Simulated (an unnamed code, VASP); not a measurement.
# Co2CuS4 (Carrollite): VASP beside the unnamed code, part 2 of 2

One calculation is typed for both programs; each brings its own data sets. How far apart do they land? The cell is taken from a series of runs on this material, whose earlier steps may have relaxed, scaled, displaced or heated it; both programs get it as it stands.

VASP 6.6.1 and the unnamed code.

So far: The structure; VASP: relaxation of cell and atoms, PBE, DFT+U.

## Step 3: unnamed code: relaxation of cell and atoms, PBE, DFT+U

Level of this step: the unnamed code beside VASP: Kohn-Sham DFT, plane waves, PBE, DFT+U (unnamed code).

The unnamed code runs on its default PAW (the set named soft_2) files.

The same cell, functional, mesh and smearing now go to the unnamed code, which takes its cutoff from its data sets.

input.yaml

```yaml
crystal:
  lattice:
    - [0.0, 4.732, 4.732]
    - [4.732, 0.0, 4.732]
    - [4.732, 4.732, 0.0]
  atoms:
    - { symbol: Co, position: [0.125, 0.125, 0.125] }
    - { symbol: Co, position: [0.625, 0.125, 0.125] }
    - { symbol: Co, position: [0.125, 0.125, 0.625] }
    - { symbol: Co, position: [0.125, 0.625, 0.125] }
    - { symbol: Cu, position: [0.75, 0.75, 0.75] }
    - { symbol: Cu, position: [0.5, 0.5, 0.5] }
    - { symbol: S, position: [0.882, 0.882, 0.882] }
    - { symbol: S, position: [0.896, 0.368, 0.368] }
    - { symbol: S, position: [0.882, 0.882, 0.354] }
    - { symbol: S, position: [0.368, 0.896, 0.368] }
    - { symbol: S, position: [0.354, 0.882, 0.882] }
    - { symbol: S, position: [0.368, 0.368, 0.368] }
    - { symbol: S, position: [0.882, 0.354, 0.882] }
    - { symbol: S, position: [0.368, 0.368, 0.896] }
kpoints:
  mp_grid: { grid: [6, 6, 6] }
scf:
  occupations: { method: fermi_dirac, width: 0.1 }
hamiltonian:
  xc: pbe
  pseudopotentials: { kind: paw }
  hubbard:
    projectors: ortho-atomic
    sites: [{ species: Cu, l: d, u_eff: 7 }]
output:
  forces: true
  stress: true
relax:
  f_tol: 0.01
  max_steps: 60
  cell: {}
```

Run with:

```bash
dft run input.yaml --threads 4 --pin off --max-ram 8192MiB --backend cpu --events-out ev --progress --plain --runs-dir out
```

Numbers of over 12 decimals in the logs are rounded to 6 here.

Log:

```text
Engine: dft, x86_64-unknown-linux-gnu
Pseudopotentials: kind: paw
Pseudopotential: Co, paw, valence charge 17, recommended cutoff 420 eV (normal), Co.paw
Pseudopotential: Cu, paw, valence charge 19, recommended cutoff 420 eV (normal), Cu.paw
Pseudopotential: S, paw, valence charge 6, recommended cutoff 420 eV (normal), S.paw
Functional definition: PBE
  parameter kappa = 0.804
  parameter beta = 0.066725
  exchange = pbe_x(kappa = kappa, mu = beta*pi^2/3)
  correlation = pbe_c(beta = beta)
Crystal: 14 atoms, lattice volume = 211.916 Å³
Basis set: ecut = 420 eV, 4111 PW (Γ), exchange–correlation on 90×90×90 points (8 copies of the dense FFT grid, shifted against one another)
Bands: 93, of which v1, the nominal top of the filled ones, is band 77 counted from 1 (76 counted from 0)
Symmetry: 48 space group operations
Space group: Fd-3m (ITA 227), of the structure as read, at distance tolerance 6.0e-5 Å
k-points: 16 of 216
Non-local potential: Co, projectors of the file, l = 0: 3, l = 1: 2, l = 2: 3, l = 3: 1
Non-local potential: Cu, projectors of the file, l = 0: 3, l = 1: 2, l = 2: 3, l = 3: 1
Non-local potential: S, projectors of the file, l = 0: 2, l = 1: 2, l = 2: 2
PAW form: soft (Blöchl's): semilocal exchange-correlation on the pseudo side does not see the compensation charge
PAW one-centre angular grid: Co, 590 points (default); XC on 64 Gauss nodes
PAW one-centre angular grid: Cu, 590 points (default); XC on 64 Gauss nodes
PAW one-centre angular grid: S, 110 points (default); XC on 64 Gauss nodes
Initial density: superposition of atomic densities (chi_scale 0.1, normalization cell, long waves of neutral atoms under a Hubbard term (reshape's long-wave potential 0.01 eV rms, cloud 2.37 Å wide))
Initial wavefunctions: pseudopotential atomic-orbital guess
Functional: x = pbe(κ = 0.804, μ = 0.219515), c = pbe(β = 0.066725)
SCF iter   1: F=—  HF=-40990.052331 eV  |F-HF|=—  |Δ(HF+E_count)|=         —  Δρ=2.73e-1  dr2=1.63e2  ethr=3.10e-3  ⟨swp⟩=6.1  Hψ=5552  notcnv=0  defer=12
preconditioner: auto → Kerker (q_TF=auto, 2.587 Å⁻¹)  [metal: Δε(μ)=0.030 eV  Ē_g=8.601 eV  σ=0.100 eV  W_gap=0.07  n_scr=58 (ndim 8)  ℏωp=26.3 eV  f_vac=0.000  D(μ)=6.53/eV (n_scr^D=58)]
SCF iter   2: F=—  HF=-41005.261952 eV  |F-HF|=—  |Δ(HF+E_count)|=    1.52e1  Δρ=4.29e-1  dr2=2.49e2  ethr=3.10e-3  ⟨swp⟩=4.0  Hψ=3928  notcnv=0  defer=38
SCF iter   3: F=—  HF=-40980.379863 eV  |F-HF|=—  |Δ(HF+E_count)|=    2.49e1  Δρ=2.01e-1  dr2=4.70e1  ethr=3.10e-3  ⟨swp⟩=3.9  Hψ=3542  notcnv=0  defer=23
SCF iter   4: F=—  HF=-40978.142132 eV  |F-HF|=—  |Δ(HF+E_count)|=    2.24e0  Δρ=1.37e-1  dr2=4.15e1  ethr=3.10e-3  ⟨swp⟩=3.1  Hψ=3563  notcnv=0  defer=34
SCF iter   5: F=—  HF=-40976.168282 eV  |F-HF|=—  |Δ(HF+E_count)|=    1.97e0  Δρ=8.76e-2  dr2=1.55e1  ethr=3.10e-3  ⟨swp⟩=2.2  Hψ=2100  notcnv=0  defer=36
SCF iter   6: F=—  HF=-40975.115534 eV  |F-HF|=—  |Δ(HF+E_count)|=    1.05e0  Δρ=2.93e-2  dr2=1.81e0  ethr=3.10e-3  ⟨swp⟩=2.1  Hψ=1876  notcnv=0  defer=36
SCF iter   7: F=—  HF=-40974.998736 eV  |F-HF|=—  |Δ(HF+E_count)|=   1.17e-1  Δρ=4.03e-3  dr2=8.27e-2  ethr=1.17e-3  ⟨swp⟩=2.0  Hψ=1801  notcnv=0  defer=36
SCF iter   8: F=—  HF=-40974.992562 eV  |F-HF|=—  |Δ(HF+E_count)|=   6.17e-3  Δρ=4.28e-3  dr2=3.63e-2  ethr=5.37e-5  ⟨swp⟩=1.9  Hψ=1830  notcnv=0  defer=36
SCF iter   9: F=—  HF=-40974.994267 eV  |F-HF|=—  |Δ(HF+E_count)|=   1.71e-3  Δρ=3.72e-3  dr2=3.05e-2  ethr=2.36e-5  ⟨swp⟩=2.0  Hψ=1673  notcnv=0  defer=36
SCF iter  10: F=—  HF=-40974.993469 eV  |F-HF|=—  |Δ(HF+E_count)|=   7.98e-4  Δρ=2.43e-3  dr2=1.22e-2  ethr=1.98e-5  ⟨swp⟩=1.0  Hψ=1469  notcnv=0  defer=36
SCF iter  11: F=—  HF=-40974.992742 eV  |F-HF|=—  |Δ(HF+E_count)|=   7.28e-4  Δρ=3.87e-4  dr2=3.45e-4  ethr=7.91e-6  ⟨swp⟩=1.2  Hψ=1456  notcnv=0  defer=36
SCF iter  12: F=—  HF=-40974.992775 eV  |F-HF|=—  |Δ(HF+E_count)|=   3.31e-5  Δρ=1.64e-4  dr2=5.43e-5  ethr=2.24e-7  ⟨swp⟩=2.2  Hψ=2156  notcnv=0  defer=36
SCF iter  13: F=—  HF=-40974.992566 eV  |F-HF|=—  |Δ(HF+E_count)|=   2.09e-4  Δρ=8.21e-5  dr2=1.29e-5  ethr=3.53e-8  ⟨swp⟩=1.1  Hψ=1455  notcnv=0  defer=36
SCF iter  14: F=-40974.992566 eV  HF=-40974.992566 eV  |F-HF|=1.10e-8  |Δ(HF+E_count)|=   2.70e-7  Δρ=5.61e-6  dr2=6.30e-8  ethr=6.49e-11  ⟨swp⟩=4.0  Hψ=6198  notcnv=0
SCF 1 converged in 14 iterations: F = -40974.992566 eV  dr2 = 6.30e-8
  greatest PAW one-centre occupation: 1.000 electrons in one spin orbital (limit 2), on the Cu atom at site 5 (counted from 0), in its partial waves of l = 0
relax step   1: F+E_penalty+E_count = -40974.99256577 eV  Δ(F+E_penalty+E_count) = +0.000e0 eV  max|allowed force component| = 1.229e0 eV/Å  Δτ_max = 0.0000 Å  P = -0.102 GPa  Ω = 211.916 Å³  (14 SCF iters, dr2 threshold 1.00e-7 eV, accepted)
[...]
relax step   5: F+E_penalty+E_count = -40975.94634488 eV  Δ(F+E_penalty+E_count) = -1.497e-3 eV  max|allowed force component| = 5.386e-3 eV/Å  Δτ_max = 0.0000 Å  P = +0.057 GPa  Ω = 215.823 Å³  stress off target by 5.68e-2 GPa  SCF on the basis re-selected at this cell (its energy is not comparable with the rows above)  (9 SCF iters)
[...]
relax step   6: F+E_penalty+E_count = -40975.94634812 eV  Δ(F+E_penalty+E_count) = -3.240e-6 eV  max|allowed force component| = 4.489e-5 eV/Å  Δτ_max = 0.0007 Å  P = +0.002 GPa  Ω = 215.971 Å³  energy of the carried Pulay correction = -5.220e-5 eV  (9 SCF iters, dr2 threshold 8.06e-9 eV, accepted)
[...]
relax step   7: F+E_penalty+E_count = -40975.94637522 eV  Δ(F+E_penalty+E_count) = -2.710e-5 eV  max|allowed force component| = 4.603e-5 eV/Å  Δτ_max = 0.0000 Å  P = +0.002 GPa  Ω = 215.971 Å³  stress off target by 2.36e-3 GPa  SCF on the basis re-selected at this cell (its energy is not comparable with the rows above)  (6 SCF iters)
basis re-selected at this cell: Δ(F+E_penalty+E_count) = -2.710e-5 eV, ΔP = +0.000 GPa vs the last step (what re-selecting the basis moved, of the pressure what is left beyond the Pulay correction that the steps carried, after the strain that the cell walked since its last selection, with what the two solves' SCF thresholds leave and, on support functions, any second-order correction that the steps lacked; it is no m [...]
SCF converged after 6 iterations
Free energy (F): -40975.946375 eV
Harris-Foulkes:  -40975.946375 eV  (|F-HF|=1.16e-10)
Internal energy: -40975.682306 eV  (E = F + TS)
E sigma→0 (E₀):  -40975.814341 eV
Entropy (-TS):   -0.264069 eV (-18.862 meV/atom)
Fermi energy:    10.003669 eV
--- Per-component energies (eV) ---
  E_band       = -2378.876180
  E_kinetic    = 3279.056367
  E_local      = -27902.653310  (includes V_loc(G=0)·N_el)
  E_nonlocal   = 2840.007187
  E_hartree    = 12072.023029
  E_xc         = -1592.147589
  E_vxc        = -1752.336393  (∫ρ·V_xc dr)
  E_hubbard    = 1.208848  (on-site DFT+U / exact-exchange correction)
  E_vhub       = -66.348723  (the Hubbard potential's part of the band-sum identity)
  E_paw        = -14201.261544  (= ΣΔE_a)
  E_vpaw       = -2920.646690  (= ΣTr[D̂ρ^β])
  E_aug_tail   = 0.000963  (compensation charges beyond the density's cutoff)
  E_ewald      = -15471.916257
  E_smearing   = -0.264069  (= −TS)
  E_closure    = -0.000000  (closes the sum)
  Σ components = -40975.946375   (vs F -40975.946375, Δ=0.00e0)
--- Forces (eV/Å), atoms counted from 1 ---
  atom   1  Co     0.00000000     0.00000000    -0.00000000
  atom   2  Co     0.00000000     0.00000000     0.00000000
  atom   3  Co    -0.00000000    -0.00000000     0.00000000
  atom   4  Co     0.00000000    -0.00000000    -0.00000000
  atom   5  Cu     0.00000000     0.00000000     0.00000000
  atom   6  Cu    -0.00000000    -0.00000000    -0.00000000
  atom   7  S      0.00004603     0.00004603     0.00004603
  atom   8  S     -0.00004603     0.00004603     0.00004603
  atom   9  S     -0.00004603    -0.00004603     0.00004603
  atom  10  S      0.00004603    -0.00004603     0.00004603
  atom  11  S      0.00004603    -0.00004603    -0.00004603
  atom  12  S     -0.00004603    -0.00004603    -0.00004603
  atom  13  S     -0.00004603     0.00004603    -0.00004603
  atom  14  S      0.00004603     0.00004603    -0.00004603
  max |Σ_I F_I| component: 6.94e-18 eV/Å
--- Stress (GPa, compression-positive) ---
        0.002361       0.000000       0.000000
        0.000000       0.002361       0.000000
        0.000000       0.000000       0.002361
  P = ⅓ Tr σ = 0.0024 GPa (0.024 kbar)
Occupation matrices written to <dir>
--- Relaxed structure (5 steps of the walk, 5 accepted, 2 SCFs on fresh bases) ---
  F+E_penalty+E_count = -40975.94637522 eV   max|allowed force component| = 4.603e-5 eV/Å   (the final SCF, on the basis selected at the relaxed cell)
  cell:  # Å, volume = 215.9709 Å³
    - [0, 4.761990, 4.761990]
    - [4.761990, 0, 4.761990]
    - [4.761990, 4.761990, 0]
  atoms:
    - { symbol: Co, position: [0.125, 0.125, 0.125] }
    - { symbol: Co, position: [0.625, 0.125000, 0.125000] }
    - { symbol: Co, position: [0.125, 0.125, 0.625000] }
    - { symbol: Co, position: [0.125000, 0.625, 0.125000] }
    - { symbol: Cu, position: [0.750000, 0.750000, 0.750000] }
    - { symbol: Cu, position: [0.5, 0.5, 0.5] }
    - { symbol: S, position: [0.889123, 0.889123, 0.889123] }
    - { symbol: S, position: [0.917369, 0.360877, 0.360877] }
    - { symbol: S, position: [0.889123, 0.889123, 0.332631] }
    - { symbol: S, position: [0.360877, 0.917369, 0.360877] }
    - { symbol: S, position: [0.332631, 0.889123, 0.889123] }
    - { symbol: S, position: [0.360877, 0.360877, 0.360877] }
    - { symbol: S, position: [0.889123, 0.332631, 0.889123] }
    - { symbol: S, position: [0.360877, 0.360877, 0.917369] }
```

It took 78 s on 4 threads of Intel Xeon at 2.70GHz, shared host; peak memory 1.1 GiB.

## Step 4: Side by side

Known differences besides the potentials themselves: U acts on the PAW sphere in VASP and on atomic orbitals in the unnamed code, so only states and trends compare; the data sets hold 154 valence electrons in the unnamed code (on its default PAW (the set named soft_2) files) and 106 in VASP; the cutoff is 420 eV in the unnamed code and 600 eV in VASP; the unnamed code adds a Pulay correction to the stress that steers its cell, VASP none. Total energies have different zeros and are not compared.

Both answers:

```csv
quantity,unnamed code,VASP,difference
volume (Å³),215.97,213.91,+0.97 %
"edge a after relaxation, in the typed setting (Å)",6.734,6.713,+0.32 %
```

## Step 5: Results

```yaml
difference_in_volume_relaxation_of_cell_and_atoms_pbe_dft_u: 0.97 %
```

What this shows: The difference in volume is 0.97 % (relaxation of cell and atoms, PBE, DFT+U). The data sets hold unlike numbers of valence electrons (154 in the unnamed code and 106 in VASP), so part of the differences may come from the potentials. How closely two codes agree says nothing of how well the functional describes the real material.

[Lines on the potential files, build, host, timing and source positions are cut from VASP's logs without a mark.]

[Logs are printed without paths, hosts, clocks, repeated set-up lines and the standing remarks that a program may print on its own settings, such as how far it seeks lower states.]

[Hosts, paths, dates, database ids (printed as entryN), source tags and the programs' standing remarks are cut or masked in the printed files.]

[VASP runs that did not converge can be left out without a line of their own.]
